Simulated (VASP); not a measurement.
# Ti2SnC (P6_3/mmc) in VASP: relaxation of shape and atoms at fixed volume with PBEsol

Aim: the relaxation of shape and atoms at fixed volume of Ti2SnC with PBEsol.

Program: VASP 6.6.1. These are calculated values, not measurements. Logs are shortened: lines on timing, memory, paths and dates and some standing lists are left out, and cuts for length are marked.

## Step 1: The cell of the first run

The structure is hexagonal, space group P6_3/mmc (No. 194). The conventional cell has a = 3.106 Å, b = 3.106 Å, c = 13.518 Å, α = 90.00°, β = 90.00°, γ = 120.00°. Within 3.2 Å of Ti (site symmetry 3m) lie 3 C at 2.10 Å and 9 Ti at 2.83 to 3.11 Å and 3 Sn at 2.90 Å. Sn (site symmetry -6m2) has 6 Ti at 2.90 Å and 6 Sn at 3.11 Å and 6 C at 3.83 Å within 3.9 Å. Within 2.8 Å of C (site symmetry -3m) lie 6 Ti at 2.10 Å.

## Step 2: Relaxation of shape and atoms at fixed volume, PBEsol (14.11 Å³/atom)

Contents of INCAR:

```
SYSTEM = Ti2SnC
ALGO = Fast ; EDIFF = 1E-6
EDIFFG = -0.01 ; ENCUT = 600
GGA = PS ; IBRION = 2
ISIF = 4 ; ISMEAR = 0
LASPH = .TRUE. ; LCHARG = .FALSE.
LREAL = .FALSE. ; LWAVE = .FALSE.
NELM = 60 ; NSW = 50
PREC = Accurate ; SIGMA = 0.1
```

Contents of KPOINTS:

```
k-points
0
G
  15 15 4
  0 0 0
```

Contents of POSCAR:

```
Ti2SnC
1.0
    3.1057335520      0.0000000000      0.0000000000
   -1.5528667760      2.6896441534      0.0000000000
    0.0000000000      0.0000000000     13.5176503719
Ti Sn C
4 2 2
Direct
    0.3333333333      0.6666666667      0.0809381624
    0.3333333333      0.6666666667      0.4190618376
    0.6666666667      0.3333333333      0.5809381624
    0.6666666667      0.3333333333      0.9190618376
    0.3333333333      0.6666666667      0.7500000000
    0.6666666667      0.3333333333      0.2500000000
    0.0000000000      0.0000000000      0.0000000000
    0.0000000000      0.0000000000      0.5000000000
```

Potentials or basis: VASP PAW PBE potentials, release 64 (Ti_sv, Sn_d, C).

Run with:

```console
$ cat potpaw_PBE.64/Ti_sv/POTCAR potpaw_PBE.64/Sn_d/POTCAR potpaw_PBE.64/C/POTCAR > POTCAR
$ mpirun -np 1 vasp_std > vasp.out
```

OUTCAR:

```text
SYSTEM = Ti2SnC
   EDIFF = 1E-6
   EDIFFG = -0.01
   ENCUT = 600
   GGA = PS
   IBRION = 2
   ISIF = 4
   ISMEAR = 0
   LASPH = .TRUE.
   LREAL = .FALSE.
   NELM = 60
   NSW = 50
   PREC = Accurate

 ion  position               nearest neighbor table
   1  0.333  0.667  0.081-   7 2.10   7 2.10   7 2.10   4 2.83   4 2.83   4 2.83   6 2.90   6 2.90
                             6 2.90
   2  0.333  0.667  0.419-   8 2.10   8 2.10   8 2.10   3 2.83   3 2.83   3 2.83   6 2.90   6 2.90
                             6 2.90
   3  0.667  0.333  0.581-   8 2.10   8 2.10   8 2.10   2 2.83   2 2.83   2 2.83   5 2.90   5 2.90
                             5 2.90
   4  0.667  0.333  0.919-   7 2.10   7 2.10   7 2.10   1 2.83   1 2.83   1 2.83   5 2.90   5 2.90
                             5 2.90
   5  0.333  0.667  0.750-   3 2.90   4 2.90   3 2.90   4 2.90   3 2.90   4 2.90
   6  0.667  0.333  0.250-   1 2.90   2 2.90   1 2.90   2 2.90   1 2.90   2 2.90
   7  0.000  0.000  0.000-   1 2.10   4 2.10   1 2.10   4 2.10   4 2.10   1 2.10
   8  0.000  0.000  0.500-   2 2.10   3 2.10   2 2.10   3 2.10   3 2.10   2 2.10

  LATTYP: Found a hexagonal cell.
 ALAT       =     3.1057335520
 C/A-ratio  =     4.3524823188

  Lattice vectors:

 A1 = (   3.1057335520,   0.0000000000,   0.0000000000)
 A2 = (  -1.5528667760,   2.6896441534,   0.0000000000)
 A3 = (   0.0000000000,   0.0000000000,  13.5176503719)

Analysis of symmetry for initial positions (statically):
=====================================================================
 Subroutine PRICEL returns:
 Original cell was already a primitive cell.

 Routine SETGRP: Setting up the symmetry group for a
 hexagonal supercell.

 Subroutine GETGRP returns: Found 24 space group operations
 (whereof 12 operations were pure point group operations)
 out of a pool of 24 trial point group operations.

The static configuration has the point symmetry D_3d.
 The point group associated with its full space group is D_6h.

Analysis of symmetry for dynamics (positions and initial velocities):
=====================================================================
 Subroutine PRICEL returns:
 Original cell was already a primitive cell.

 Routine SETGRP: Setting up the symmetry group for a
 hexagonal supercell.

 Subroutine GETGRP returns: Found 24 space group operations
 (whereof 12 operations were pure point group operations)
 out of a pool of 24 trial point group operations.

The dynamic configuration has the point symmetry D_3d.
 The point group associated with its full space group is D_6h.

 Subroutine INISYM returns: Found 24 space group operations
 (whereof 12 operations are pure point group operations),
 and found     1 'primitive' translations

----------------------------------------------------------------------------------------

                                     Primitive cell

  volume of cell :     112.9172

  direct lattice vectors                    reciprocal lattice vectors
     3.105733552  0.000000000  0.000000000     0.321985123  0.185898197  0.000000000
    -1.552866776  2.689644153  0.000000000     0.000000000  0.371796395  0.000000000
     0.000000000  0.000000000 13.517650372     0.000000000  0.000000000  0.073977353

  length of vectors
     3.105733552  3.105733552 13.517650372     0.371796395  0.371796395  0.073977353

  position of ions in fractional coordinates (direct lattice)
     0.333333333  0.666666667  0.080938162
     0.333333333  0.666666667  0.419061838
     0.666666667  0.333333333  0.580938162
     0.666666667  0.333333333  0.919061838
     0.333333333  0.666666667  0.750000000
     0.666666667  0.333333333  0.250000000
     0.000000000  0.000000000  0.000000000
     0.000000000  0.000000000  0.500000000

  ion indices of the primitive-cell ions
   primitive index   ion index
                 1           1
                 2           2
                 3           3
                 4           4
                 5           5
                 6           6
                 7           7
[... 29 lines left out ...]
            Coordinates               Weight
  0.000000  0.000000  0.000000      1.000000
  0.066667 -0.000000  0.000000      6.000000
  0.133333  0.000000  0.000000      6.000000
  0.200000 -0.000000  0.000000      6.000000
  0.266667  0.000000  0.000000      6.000000
  0.333333 -0.000000  0.000000      6.000000
[... 16 lines left out ...]
  0.333333  0.200000  0.000000     12.000000
  0.400000  0.200000  0.000000      6.000000
 [... further k-points ...]
   k-points           NKPTS =     81   k-points in BZ     NKDIM =     81   number of bands    NBANDS=     50
   number of dos      NEDOS =    301   number of ions     NIONS =      8
   total plane-waves  NPLWV =  84672
   dimension x,y,z NGX =    28 NGY =   28 NGZ =  108
   dimension x,y,z NGXF=    56 NGYF=   56 NGZF=  216
   ions per type =               4   2   2
   NGX,Y,Z   is equivalent  to a cutoff of  14.99, 14.99, 13.28 a.u.
   NGXF,Y,Z  is equivalent  to a cutoff of  29.98, 29.98, 26.56 a.u.
 SYSTEM =  Ti2SnC
   PREC   = accura    normal or accurate (medium, high low for compatibility)
   ISTART =      0    job   : 0-new  1-cont  2-samecut
   ICHARG =      2    charge: 1-file 2-atom 10-const
   ISPIN  =      1    spin polarized calculation?
   LNONCOLLINEAR =      F non collinear calculations
   LSORBIT =      F    spin-orbit coupling
   LASPH  =      T    aspherical Exc in radial PAW
   ENCUT  =  600.0 eV  44.10 Ry    6.64 a.u.   6.20  6.20 27.00*2*pi/ulx,y,z
   NELM   =     60;   NELMIN=  2; NELMDL= -5     # of ELM steps
   EDIFF  = 0.1E-05   stopping-criterion for ELM
   LREAL  =      F    real-space projection
   EDIFFG = -.1E-01   stopping-criterion for IOM
   NSW    =     50    number of steps for IOM
   IBRION =      2    ionic relax: 0-MD 1-quasi-New 2-CG
   NFREE  =      1    steps in history (QN), initial steepest desc. (CG)
   ISIF   =      4    stress and relaxation
   ISYM   =      2    0-nonsym 1-usesym 2-fastsym
   POTIM  = 0.5000    time-step for ionic-motion
   TEBEG  =    0.0;   TEEND  =   0.0 temperature during run
   PSTRESS=    0.0 pullay stress
   NELECT =      84.0000    total number of electrons
   NUPDOWN=      -1.0000    fix difference up-down
   EMIN   =  10.00;   EMAX   =-10.00  energy-range for DOS
   EFERMI =   0.00;   METHOD = LEGACY
   ISMEAR =     0;   SIGMA  =   0.10  broadening in eV -4-tet -1-fermi 0-gaus
   EFERMI_NEDOS =   21; number of points for ismear=-14 and -15
   IALGO  =     68    algorithm
   IMIX   =      4    mixing-type and parameters
     AMIX     =   0.40;   BMIX     =  1.00
     AMIX_MAG =   1.60;   BMIX_MAG =  1.00
  volume/ion in A,a.u.               =      14.11        95.25
  Fermi-wavevector in a.u.,A,eV,Ry     =   1.483364  2.803152 29.937850  2.200370
  Thomas-Fermi vector in A             =   2.597035
   LORBIT       =      0    0 simple, 1 ext, 2 COOP (PROOUT), +10 PAW based schemes
   GGA     = PS    functional components
   LHFCALC =     F    Hartree Fock is set to
   AEXX    =    0.0000 exact exchange contribution
   IVDW    =     0    specifies the selected vdW correction
   LEPSILON=     F    determine dielectric tensor
   LRPA    =     F    only Hartree local field effects (RPA)
 conjugate gradient relaxation of ions
 non-spin polarized calculation
 RMM-DIIS sequential band-by-band and
 Gauss-broadening in eV      SIGMA  =   0.10
  energy-cutoff  :      600.00
  volume of cell :      112.92
 maximum number of plane-waves:      3798
 NGX is ok and might be reduce to    28
   NGX = 13   NGY = 13   NGZ = 53

--------------------------------------- Ionic step        1  -------------------------------------------

 number of electron      84.0000021 magnetization

 Free energy of the ion-electron system (eV)
  ---------------------------------------------------
  ext. energy  EPLUGINS =         0.00000000
  ---------------------------------------------------
  free energy    TOTEN  =       -67.61245137 eV

  energy without entropy =      -67.59648159  energy(sigma->0) =      -67.60446648

------------------------ aborting loop EDIFF was not reached (unconverged)  ----------------------------

  FORCE on cell =-STRESS in cart. coord.  units (eV):
  Direction    XX          YY          ZZ          XY          YZ          ZX
  --------------------------------------------------------------------------------------
  -------------------------------------------------------------------------------------
  Total        3.3011126      3.3011126      3.2199894      0.0000000      0.0000000     -0.0000000
  in kB       46.8393319     46.8393319     45.6882793      0.0000000      0.0000000     -0.0000000
  external PRESSURE =      46.4556477 kB  Pullay stress =       0.0000000 kB
[... 29 lines left out ...]
--------------------------------------- Ionic step        2  -------------------------------------------

 number of electron      84.0000014 magnetization

------------------------ aborting loop because EDIFF is reached ----------------------------------------

  FORCE on cell =-STRESS in cart. coord.  units (eV):
  Direction    XX          YY          ZZ          XY          YZ          ZX
  --------------------------------------------------------------------------------------
  -------------------------------------------------------------------------------------
  Total        3.3396273      3.3396273      3.3630264      0.0000000      0.0000000      0.0000000
  in kB       47.3858151     47.3858151     47.7178234      0.0000000      0.0000000      0.0000000
  external PRESSURE =      47.4964846 kB  Pullay stress =       0.0000000 kB
[... 29 lines left out ...]
--------------------------------------- Ionic step        3  -------------------------------------------

 number of electron      84.0000015 magnetization

 Free energy of the ion-electron system (eV)
  ---------------------------------------------------
  ext. energy  EPLUGINS =         0.00000000
  ---------------------------------------------------
  free energy    TOTEN  =       -67.61985827 eV

  energy without entropy =      -67.60255999  energy(sigma->0) =      -67.61120913

 E-fermi :  10.4613     XC(G=0): -12.2784

 val. band max:       10.4605935675   @ k =   0.1333   0.0667   0.2500
 cond. band min:      10.4654601718   @ k =   0.0667   0.0667   0.5000
 fundamental gap:      0.0048666043
 Fermi energy:        10.4613355527

 k-point     1 :       0.0000    0.0000    0.0000
  band No.  band energies     occupation
      1     -46.2196      2.00000
      2     -46.2195      2.00000
      3     -46.1329      2.00000
      4     -46.1328      2.00000
      5     -22.8946      2.00000
      6     -22.8900      2.00000
[... 1261 lines left out ...]
     49      12.1887      0.00000
     50      13.0562      0.00000

 [... further k-points ...]

------------------------ aborting loop because EDIFF is reached ----------------------------------------

  FORCE on cell =-STRESS in cart. coord.  units (eV):
  Direction    XX          YY          ZZ          XY          YZ          ZX
  --------------------------------------------------------------------------------------
  -------------------------------------------------------------------------------------
  Total        3.4058630      3.4058630      3.4353679      0.0000000      0.0000000      0.0000000
  in kB       48.3256305     48.3256305     48.7442740      0.0000000      0.0000000      0.0000000
  external PRESSURE =      48.4651783 kB  Pullay stress =       0.0000000 kB
[... 23 lines left out ...]
  FREE ENERGIE OF THE ION-ELECTRON SYSTEM (eV)
  ---------------------------------------------------
  free  energy   TOTEN  =       -67.6198582676 eV

  energy  without entropy=      -67.6025599879  energy(sigma->0) =      -67.61120913

 reached required accuracy - stopping structural energy minimisation
```

Run time: 2.4 h. Hardware: 1 thread of Oxide Virtual Turin-like, shared host; peak memory 0.59 GiB.

What came out:

```
Free energy               : -67.6199 eV
Energy gained by relaxing : 0.9 meV/atom
Ionic steps               : 3
Pressure after relaxing   : 4.8 GPa
Band gap on the k mesh    : zero (bands 42 and 43 overlap by 1.42 eV)
```

Forces in eV/Å, atoms in the order of the input:
```
Ti   0.000  0.000  0.002
Ti   0.000  0.000 -0.002
Ti   0.000  0.000  0.002
Ti   0.000  0.000 -0.002
Sn   0.000  0.000  0.000
Sn   0.000  0.000  0.000
C    0.000  0.000  0.000
C    0.000  0.000  0.000
```

The path:
```csv
step,energy change (eV),largest force (eV/Å),pressure (GPa),volume (Å³)
1,0.0000,0.2977,4.65,112.92
2,-0.0073,0.0407,4.75,112.92
3,-0.0074,0.0021,4.85,112.92
```

Final structure:
```yaml
crystal:
  lattice:
    - [3.10618, 0.00000, 0.00000]
    - [-1.55309, 2.69003, 0.00000]
    - [0.00000, 0.00000, 13.51379]
  atoms:
    - { symbol: Ti, position: [0.33333, 0.66667, 0.08187] }
    - { symbol: Ti, position: [0.33333, 0.66667, 0.41813] }
    - { symbol: Ti, position: [0.66667, 0.33333, 0.58187] }
    - { symbol: Ti, position: [0.66667, 0.33333, 0.91813] }
    - { symbol: Sn, position: [0.33333, 0.66667, 0.75000] }
    - { symbol: Sn, position: [0.66667, 0.33333, 0.25000] }
    - { symbol: C, position: [0.00000, 0.00000, 0.00000] }
    - { symbol: C, position: [0.00000, 0.00000, 0.50000] }
```

Caveat: the PAW data sets were made with another functional, which shifts forces and pressure a little; spin-orbit coupling is left out, which moves the levels of the heavy elements.
